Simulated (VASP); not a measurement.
# YPO4 in VASP: a series of runs

Runs on YPO4. Level: PBE0. Tasks: single point.

Program: VASP 6.6.1. These are calculated values, not measurements. Logs are shortened: lines on timing, memory, paths and dates and some standing lists are left out, and cuts for length are marked.

## (1) The cell of the first run

The cell holds a repeated cell, 48 atoms: a = 9.139 Å, b = 9.139 Å, c = 9.746 Å, α = 57.77°, β = 57.77°, γ = 64.45°.

## (2) Single point, PBE0, collinear spin

Contents of POSCAR:

```
YPO4
1.0
    0.0000000000      6.8918145300      6.0013782900
    6.8918145300      0.0000000000      6.0013782900
    6.8918145300      6.8918145300      0.0000000000
Y P O
8 8 32
Direct
    0.0005941771      0.0002096939     -0.0007975984
    0.2507108555      0.2501655103      0.2490723072
    0.5005996828      0.5002358023      0.4991994140
    0.7506896450      0.7502205911      0.7490626720
    0.1255419381      0.6252702023      0.8742343501
    0.3756375571      0.8751298884      0.1241668808
    0.6255695444      0.1252247225      0.3742071000
    0.8756370193      0.3751417089      0.6241357366
    0.1256452577      0.6251666568      0.3741279879
    0.3755975117      0.8752099259      0.6241931082
    0.6256924740      0.1251331263      0.8741238728
    0.8756101463      0.3752098891      0.1241763699
    0.0006941780      0.0001663680      0.4990931550
    0.2505483837      0.2502144961      0.7492423795
    0.5006709121      0.5001738033     -0.0009063124
    0.7505443196      0.7502062718      0.2492429680
    0.0837369837      0.2578583321      0.7415939024
    0.3337950544      0.5078922127      0.9915168857
    0.5837204362      0.7578523566      0.2415957175
    0.8338841184      0.0078908392      0.4913878578
    0.2087896026      0.8828305472      0.7910353759
    0.4589072860      0.1327551789      0.0409622460
    0.7088495781      0.3828694120      0.2910122105
    0.9588496386      0.6328015511      0.5409476065
    0.1332935617      0.4584081713      0.3663840924
    0.3832214682      0.7083981541      0.6165630507
    0.6333624606      0.9583385806      0.8664331213
    0.8831927132      0.2084414735      0.1165157211
    0.0083342624      0.8333761702      0.6659238156
    0.2582424802      0.0833264437      0.9160030249
    0.5084131335      0.3333323521      0.1658606756
    0.7582349055      0.5833509264      0.4160173806
    0.1675040357      0.9924734778      0.3322945847
    0.4173130314      0.2426293305      0.5823686828
    0.6673816761      0.4925826312      0.8322187032
    0.9173161933      0.7426013397      0.0824106269
    0.0424258657      0.3675239591      0.1318404123
    0.2924554497      0.6174948830      0.3818028320
    0.5424103378      0.8675225192      0.6318714669
    0.7925134783      0.1174839465      0.8817652992
    0.1180011656      0.7920114149      0.2073285381
    0.3678839708      0.0420251914      0.4574059571
    0.6179771143      0.2919822955      0.7073553918
    0.8678965798      0.5420282842      0.9573724285
    0.2429015084      0.4169636665      0.7569919242
    0.4930887159      0.6668999546      0.0068266525
    0.7428465675      0.9169696862      0.2570128708
    0.9930387197      0.1669564496      0.5067602422
```

Contents of INCAR.step1:

```
SYSTEM = YPO4
  PREC = Accurate
  ENCUT = 520
  EDIFF = 1E-5
  ISMEAR = 0
  SIGMA = 0.01
  LREAL = Auto
  LASPH = .TRUE.
  NELM = 150
  ALGO = Normal
  ISIF = 2
  LWAVE = .TRUE.
  LCHARG = .FALSE.
  ISPIN = 2
  MAGMOM = 0 0 0 0 0 0 0 0 0 0 0 0 0 0 0 0 0 0 0 0 0 0 1 0 0 0 0 0 0 0 0 0 0 0 0 0 0 0 0 0 0 0 0 0 0 0 0 0
  LORBIT = 11
  NUPDOWN = 1.0
  LMAXMIX = 4
  NBANDS = 194
  GGA = PE
  NELECT = 319.0
  LUSENCCL = .FALSE.
```

Contents of INCAR.step2:

```
SYSTEM = YPO4
  PREC = Accurate
  ENCUT = 520
  EDIFF = 1E-7
  ISMEAR = 0
  SIGMA = 0.01
  LREAL = Auto
  LASPH = .TRUE.
  NELM = 150
  ALGO = Normal
  ISIF = 2
  LWAVE = .FALSE.
  LCHARG = .FALSE.
  ISPIN = 2
  MAGMOM = 0 0 0 0 0 0 0 0 0 0 0 0 0 0 0 0 0 0 0 0 0 0 1 0 0 0 0 0 0 0 0 0 0 0 0 0 0 0 0 0 0 0 0 0 0 0 0 0
  LORBIT = 11
  NUPDOWN = 1.0
  LMAXMIX = 4
  GGA = PE
  LHFCALC = .TRUE.
  AEXX = 0.25
  PRECFOCK = Fast
  NBANDS = 194
  ISTART = 1
  NELECT = 319.0
  LUSENCCL = .FALSE.
```

Contents of KPOINTS:

```
Automatic mesh
0
G
  1 1 1
  0 0 0
```

Potentials or basis: VASP PAW PBE potentials, release 64 (Y_sv, P, O).

The run is started by

```
> cat potpaw_PBE.64/Y_sv/POTCAR potpaw_PBE.64/P/POTCAR potpaw_PBE.64/O/POTCAR > POTCAR
> cp INCAR.step1 INCAR
> mpirun -np 1 vasp_gam > vasp.out
> cp INCAR.step2 INCAR
> mpirun -np 1 vasp_gam > vasp.out
```

OUTCAR:

```text
SYSTEM = YPO4
   PREC = Accurate
   ENCUT = 520
   EDIFF = 1E-7
   ISMEAR = 0
   LREAL = Auto
   LASPH = .TRUE.
   NELM = 150
   ISIF = 2
   ISPIN = 2
   LORBIT = 11
   NUPDOWN = 1.0
   GGA = PE
   LHFCALC = .TRUE.
   AEXX = 0.25
   PRECFOCK = Fast
   ISTART = 1
   NELECT = 319.0

 ion  position               nearest neighbor table
   1  0.001  0.000  0.999-  40 2.31  41 2.31  21 2.31  28 2.31  30 2.37  17 2.37  36 2.37  47 2.37
                            14 3.00  16 3.00   5 3.76   6 3.76   8 3.76   7 3.76
   2  0.251  0.250  0.249-  22 2.31  42 2.31  37 2.31  25 2.31  18 2.37  31 2.37  48 2.37  33 2.37
                            15 3.00  13 3.00   7 3.76   6 3.76   5 3.76   8 3.76
   3  0.501  0.500  0.499-  26 2.31  43 2.31  38 2.31  23 2.31  32 2.37  19 2.37  34 2.37  45 2.37
                            16 3.00  14 3.00   8 3.76   6 3.76   7 3.76   5 3.76
   4  0.751  0.750  0.749-  27 2.31  39 2.31  24 2.31  44 2.31  29 2.37  20 2.37  46 2.37  35 2.37
                            13 3.00  15 3.00   7 3.76   5 3.76   8 3.76   6 3.76
   5  0.126  0.625  0.874-  36 2.31  29 2.31  18 2.31  45 2.31  21 2.37  26 2.37  37 2.37  44 2.37
                            12 3.00  10 3.00   1 3.76   2 3.76   4 3.76   3 3.76
   6  0.376  0.875  0.124-  33 2.31  19 2.31  30 2.31  46 2.31  41 2.37  38 2.37  22 2.37  27 2.37
                             9 3.00  11 3.00   3 3.76   2 3.76   1 3.76   4 3.76
   7  0.626  0.125  0.374-  47 2.31  20 2.31  31 2.31  34 2.31  28 2.37  39 2.37  42 2.37  23 2.37
                            10 3.00  12 3.00   4 3.76   2 3.76   3 3.76   1 3.76
   8  0.876  0.375  0.624-  32 2.31  35 2.31  48 2.31  17 2.31  43 2.37  40 2.37  24 2.37  25 2.37
                            11 3.00   9 3.00   3 3.76   1 3.76   4 3.76   2 3.76
   9  0.126  0.625  0.374-  24 1.54  25 1.54  38 1.54  41 1.54   6 3.00   8 3.00
[... 37 lines left out ...]
  47  0.743  0.917  0.257-  16 1.54   7 2.31   1 2.37
  48  0.993  0.167  0.507-  13 1.54   8 2.31   2 2.37

  LATTYP: Found a body centered tetragonal cell.
 ALAT       =     9.7464975777
 C/A-ratio  =     1.2314943378

  Lattice vectors:

 A1 = (   0.0000000000,  -6.8918145300,  -6.0013782900)
 A2 = (   0.0000000000,   6.8918145300,  -6.0013782900)
 A3 = (   6.8918145300,   0.0000000000,   6.0013782900)

Analysis of symmetry for initial positions (statically):
=====================================================================
 Subroutine PRICEL returns:
 Original cell was already a primitive cell.

 Routine SETGRP: Setting up the symmetry group for a
 body centered tetragonal supercell.

 Subroutine GETGRP returns: Found  1 space group operations
 (whereof  1 operations were pure point group operations)
[... 254 lines left out ...]

 E-fermi :   0.3982     XC(G=0):  -8.1952

 val. band max:        0.4886839399   @ k =   0.0000   0.0000   0.0000
 cond. band min:       1.9279820036   @ k =   0.0000   0.0000   0.0000
 fundamental gap:      1.4392980637
 Fermi energy:         0.5943469437

 spin component 1

 k-point     1 :       0.0000    0.0000    0.0000
  band No.  band energies     occupation
      1     -41.3468      1.00000
      2     -41.3272      1.00000
      3     -41.3271      1.00000
      4     -41.3266      1.00000
      5     -41.3266      1.00000
      6     -41.3263      1.00000
[... 163 lines left out ...]
    170      10.6698      0.00000
    171      10.6703      0.00000
 Fermi energy:         0.3982214649

 spin component 2

 k-point     1 :       0.0000    0.0000    0.0000
  band No.  band energies     occupation
      1     -41.3498      1.00000
      2     -41.3302      1.00000
      3     -41.3300      1.00000
      4     -41.3296      1.00000
      5     -41.3296      1.00000
      6     -41.3293      1.00000
[... 163 lines left out ...]
    170      10.6897      0.00000
    171      10.6902      0.00000
 [bands above 171 left out]

------------------------ aborting loop because EDIFF is reached ----------------------------------------

  FORCE on cell =-STRESS in cart. coord.  units (eV):
  Direction    XX          YY          ZZ          XY          YZ          ZX
  --------------------------------------------------------------------------------------
  -------------------------------------------------------------------------------------
  Total      -10.2874106    -10.3115065     -6.8211104     -0.0388985     -0.0311496     -0.0237721
  in kB      -28.9113582    -28.9790766    -19.1697965     -0.1093189     -0.0875417     -0.0668084
  external PRESSURE =     -25.6867437 kB  Pullay stress =       0.0000000 kB

 VOLUME and BASIS-vectors are now :
 -----------------------------------------------------------------------------
  energy-cutoff  :      520.00
  volume of cell :      570.10
      direct lattice vectors                 reciprocal lattice vectors
     0.000000000  6.891814530  6.001378290    -0.072549834  0.072549834  0.083314195
     6.891814530  0.000000000  6.001378290     0.072549834 -0.072549834  0.083314195
     6.891814530  6.891814530  0.000000000     0.072549834  0.072549834 -0.083314195

 POSITION                                       TOTAL-FORCE (eV/Angst)
 -----------------------------------------------------------------------------------
      6.88776      6.89041      0.00482         0.002293     -0.000200     -0.002639
      3.44065      3.44441      3.00595         0.002525      0.000337     -0.003675
      6.88792      6.89043      6.00639         0.000516     -0.000431     -0.006135
     10.33278     10.33601      9.00753        -0.000042      0.001383     -0.006832
     10.33431      6.89027      4.50591        -0.004128     -0.001002     -0.001332
      6.88697      3.44456      7.50633        -0.002633      0.000278      0.004347
[... 40 lines left out ...]
      8.09087      6.89085      9.96119        -0.064440     -0.005743     -0.060321
      4.64313     10.33634      6.96157        -0.055051      0.001450     -0.061208
 -----------------------------------------------------------------------------------
    total drift:                               -0.020376      0.008185      0.000868

  FREE ENERGIE OF THE ION-ELECTRON SYSTEM (eV)
  ---------------------------------------------------
  free  energy   TOTEN  =      -522.2248748399 eV

  energy  without entropy=     -522.2248748399  energy(sigma->0) =     -522.22487484

 total charge

# of ion       s       p       d       f       tot
--------------------------------------------------
    1        2.138   6.424   0.813   0.140   9.515
    2        2.138   6.424   0.813   0.140   9.514
    3        2.138   6.424   0.813   0.140   9.515
    4        2.138   6.424   0.813   0.140   9.515
    5        2.138   6.424   0.813   0.140   9.515
    6        2.138   6.424   0.813   0.140   9.515
[... 40 lines left out ...]
   47        1.569   3.643   0.000   0.000   5.212
   48        1.569   3.643   0.000   0.000   5.213
--------------------------------------------------
tot         74.584 180.166   6.501   1.120 262.370

 magnetization (x)

# of ion       s       p       d       f       tot
--------------------------------------------------
    1       -0.000  -0.002  -0.005  -0.001  -0.007
    2       -0.000  -0.002  -0.005  -0.001  -0.007
    3       -0.000  -0.002  -0.005  -0.001  -0.007
    4       -0.000  -0.002  -0.005  -0.001  -0.007
    5       -0.000  -0.002  -0.005  -0.001  -0.007
    6       -0.000  -0.002  -0.005  -0.001  -0.007
[... 40 lines left out ...]
   47        0.001   0.031   0.000   0.000   0.031
   48        0.001   0.031   0.000   0.000   0.031
--------------------------------------------------
tot          0.009   0.947  -0.037  -0.005   0.914
```

Run time: 15 min. Hardware: 1 × NVIDIA H100 80GB with 1 thread of AMD EPYC 7R13 (Zen 3), shared host; peak memory 1.7 GiB.

Results:

```
Free energy                                           : -522.2249 eV
Largest force                                         : 0.093 eV/Å
Net moment                                            : 1.00 μB per cell
Site moments                                          : Y -0.01; P -0.00; O +0.03 μB
Valence electrons inside the program's atomic spheres : Y 9.52, 9.51 (each value once); P 2.43; O 5.21
```

Forces in eV/Å, atoms in the order of the input:
```
Y    0.002  0.000 -0.003
Y    0.003  0.000 -0.004
Y    0.001  0.000 -0.006
Y    0.000  0.001 -0.007
Y   -0.004 -0.001 -0.001
Y   -0.003  0.000  0.004
Y    0.002 -0.001  0.001
Y    0.000  0.001  0.004
P   -0.006 -0.003  0.002
P    0.004  0.002 -0.004
P   -0.002 -0.002  0.000
P    0.005 -0.002  0.002
P    0.000  0.000 -0.001
P   -0.003  0.001  0.001
P    0.004  0.004  0.000
P    0.005 -0.001 -0.004
O    0.002  0.055  0.069
O   -0.004  0.058  0.061
O    0.001  0.060  0.071
O   -0.002  0.062  0.060
O   -0.054 -0.002  0.067
O   -0.057 -0.003  0.064
O   -0.054 -0.003  0.061
O   -0.058 -0.001  0.064
O    0.058  0.006  0.068
O    0.055 -0.001  0.066
O    0.058  0.002  0.068
O    0.052  0.002  0.065
O   -0.003 -0.061  0.063
O    0.004 -0.057  0.070
O   -0.001 -0.060  0.061
O    0.003 -0.058  0.067
O    0.058  0.001 -0.062
O    0.057  0.004 -0.064
O    0.051  0.004 -0.060
O    0.054  0.003 -0.062
O   -0.001 -0.059 -0.067
O    0.001 -0.058 -0.067
O    0.001 -0.061 -0.068
O    0.002 -0.060 -0.067
O    0.000  0.054 -0.068
O    0.002  0.063 -0.066
O   -0.002  0.055 -0.066
O    0.003  0.065 -0.067
O   -0.060 -0.006 -0.062
O   -0.055 -0.002 -0.063
O   -0.064 -0.006 -0.060
O   -0.055  0.001 -0.061
```

Caveat: the k points lie up to 0.83 Å⁻¹ apart, too coarse for converged energies, forces and pressures; the cell carries a net charge on a neutralising background, which shifts energy and pressure; the cell is charged against a uniform background, so pressure and absolute levels hang on convention; the PAW data sets were made with another functional, which shifts forces and pressure a little; the total moment is fixed, so each spin has its own Fermi level and the state may be an excited one.

## (3) Single point, PBE0, collinear spin

Contents of POSCAR:

```
YPO4
1.0
    0.0000000000      6.8918145300      6.0013782900
    6.8918145300      0.0000000000      6.0013782900
    6.8918145300      6.8918145300      0.0000000000
Y P O
8 8 32
Direct
    0.0000000000      0.0000000000      0.0000000000
    0.2500000000      0.2500000000      0.2500000000
    0.5000000000      0.5000000000      0.5000000000
    0.7500000000      0.7500000000      0.7500000000
    0.1250000000      0.6250000000      0.8750000000
    0.3750000000      0.8750000000      0.1250000000
    0.6250000000      0.1250000000      0.3750000000
    0.8750000000      0.3750000000      0.6250000000
    0.1250000000      0.6250000000      0.3750000000
    0.3750000000      0.8750000000      0.6250000000
    0.6250000000      0.1250000000      0.8750000000
    0.8968050000      0.3740240000      0.1031950000
    0.0000000000      0.0000000000      0.5000000000
    0.2500000000      0.2500000000      0.7500000000
    0.5000000000      0.5000000000      0.0000000000
    0.7500000000      0.7500000000      0.2500000000
    0.0816650000      0.2570990000      0.7429010000
    0.3316650000      0.5070990000      0.9929010000
    0.5816650000      0.7570990000      0.2429010000
    0.8316650000      0.0070990000      0.4929010000
    0.2066650000      0.8820990000      0.7933350000
    0.4566650000      0.1320990000      0.0433350000
    0.7066650000      0.3820990000      0.2933350000
    0.9566650000      0.6320990000      0.5433350000
    0.1320990000      0.4566650000      0.3679010000
    0.3820990000      0.7066650000      0.6179010000
    0.6320990000      0.9566650000      0.8679010000
    0.8820990000      0.2066650000      0.1179010000
    0.0070990000      0.8316650000      0.6683350000
    0.2570990000      0.0816650000      0.9183350000
    0.5070990000      0.3316650000      0.1683350000
    0.7570990000      0.5816650000      0.4183350000
    0.1683350000      0.9929010000      0.3316650000
    0.4183350000      0.2429010000      0.5816650000
    0.6683350000      0.4929010000      0.8316650000
    0.9183350000      0.7429010000      0.0816650000
    0.0433350000      0.3679010000      0.1320990000
    0.2933350000      0.6179010000      0.3820990000
    0.5433350000      0.8679010000      0.6320990000
    0.7933350000      0.1179010000      0.8820990000
    0.1179010000      0.7933350000      0.2066650000
    0.3679010000      0.0433350000      0.4566650000
    0.6179010000      0.2933350000      0.7066650000
    0.8679010000      0.5433350000      0.9566650000
    0.2429010000      0.4183350000      0.7570990000
    0.4929010000      0.6683350000      0.0070990000
    0.7429010000      0.9183350000      0.2570990000
    0.9929010000      0.1683350000      0.5070990000
```

Contents of INCAR.step1:

```
SYSTEM = YPO4
PREC = Accurate
ENCUT = 520
EDIFF = 1E-5
ISMEAR = 0
SIGMA = 0.01
LREAL = Auto
LASPH = .TRUE.
NELM = 150
ALGO = Normal
ISIF = 2
LWAVE = .TRUE.
ISPIN = 2
MAGMOM = 0 0 0 0 0 0 0 0 0 0 0 0 0 0 0 0 0 0 0 0 0 0 1 0 0 0 0 0 0 0 0 0 0 0 0 0 0 0 0 0 0 0 0 0 0 0 0 0
LORBIT = 11
NUPDOWN = 1.0
LMAXMIX = 4
GGA = PE
NELECT = 319.0
NBANDS = 194
LUSENCCL = .FALSE.
```

Contents of INCAR.step2:

```
SYSTEM = YPO4
PREC = Accurate
ENCUT = 520
EDIFF = 1E-6
ISMEAR = 0
SIGMA = 0.01
LREAL = Auto
LASPH = .TRUE.
NELM = 150
ALGO = Normal
ISIF = 2
LWAVE = .FALSE.
LCHARG = .TRUE.
ISPIN = 2
MAGMOM = 0 0 0 0 0 0 0 0 0 0 0 0 0 0 0 0 0 0 0 0 0 0 1 0 0 0 0 0 0 0 0 0 0 0 0 0 0 0 0 0 0 0 0 0 0 0 0 0
LORBIT = 11
NUPDOWN = 1.0
LMAXMIX = 4
GGA = PE
LHFCALC = .TRUE.
AEXX = 0.25
PRECFOCK = Fast
LELF = .TRUE.
LVHAR = .TRUE.
ISTART = 1
NELECT = 319.0
NBANDS = 194
LUSENCCL = .FALSE.
```

Contents of KPOINTS:

```
regular mesh
0
G
  1 1 1
  0 0 0
```

Potentials or basis: VASP PAW PBE potentials, release 64 (Y_sv, P, O).

The run is started by

```
> cat potpaw_PBE.64/Y_sv/POTCAR potpaw_PBE.64/P/POTCAR potpaw_PBE.64/O/POTCAR > POTCAR
> cp INCAR.step1 INCAR
> mpirun -np 1 vasp_gam > vasp.out
> cp INCAR.step2 INCAR
> mpirun -np 1 vasp_gam > vasp.out
```

It took 35 min on 1 × NVIDIA H100 80GB with 1 thread of AMD EPYC 7R13 (Zen 3), shared host; peak memory 1.8 GiB.

It converged, with:

* Free energy: -521.3575 eV
* Largest force: 4.738 eV/Å
* Net moment: 1.00 μB per cell
* Site moments: Y -0.00, -0.01 (each value once); P -0.00, -0.01 (each value once); O +0.00, +0.01, +0.04, +0.03, +0.02, +0.48, -0.00 (each value once) μB
* Valence electrons inside the program's atomic spheres: Y 9.55, 9.56, 9.54 (each value once); P 2.40, 2.45 (each value once); O 5.21, 5.20, 4.99, 5.22, 5.25 (each value once)

Forces in eV/Å, atoms in the order of the input:
```
Y   -0.611  0.000 -0.042
Y    0.037  0.682  0.051
Y    0.934  0.000 -0.250
Y    0.037 -0.682  0.051
Y    0.159  0.000  1.572
Y   -0.003 -0.127 -0.015
Y   -0.107  0.000 -0.933
Y   -0.003  0.127 -0.015
P   -0.097 -0.077 -0.003
P    0.003  0.000  0.025
P   -0.097  0.077 -0.003
P    2.053  0.000 -4.270
P    0.003  0.405  0.223
P   -0.471  0.000 -0.068
P    0.003 -0.405  0.223
P    0.086  0.000  0.267
O    0.153  0.651  0.499
O   -0.014  0.618  0.350
O   -0.150  0.664  0.421
O    0.069  0.224  0.603
O   -0.589  0.000  0.362
O   -0.506 -0.025  0.500
O   -1.826  0.000  1.932
O   -0.506  0.025  0.500
O    0.566 -0.030  0.508
O    0.534  0.000  0.387
O    0.566  0.030  0.508
O    0.136  0.000  0.941
O   -0.014 -0.618  0.350
O    0.153 -0.651  0.499
O    0.069 -0.224  0.603
O   -0.150 -0.664  0.421
O    0.651 -0.126 -0.505
O    0.584  0.000 -0.342
O    0.651  0.126 -0.505
O    0.466  0.000 -0.658
O   -0.257  0.483  0.348
O   -0.055 -0.456 -0.468
O   -0.003 -0.555 -0.382
O    0.039 -0.579 -0.522
O    0.039  0.579 -0.522
O   -0.003  0.555 -0.382
O   -0.055  0.456 -0.468
O   -0.257 -0.483  0.348
O   -0.273  0.000 -0.618
O   -0.667  0.143 -0.501
O   -0.607  0.000 -0.518
O   -0.667 -0.143 -0.501
```

Caveat: the k points lie up to 0.83 Å⁻¹ apart, too coarse for converged energies, forces and pressures; the cell carries a net charge on a neutralising background, which shifts energy and pressure; the cell is charged against a uniform background, so pressure and absolute levels hang on convention; the PAW data sets were made with another functional, which shifts forces and pressure a little; the total moment is fixed, so each spin has its own Fermi level and the state may be an excited one.
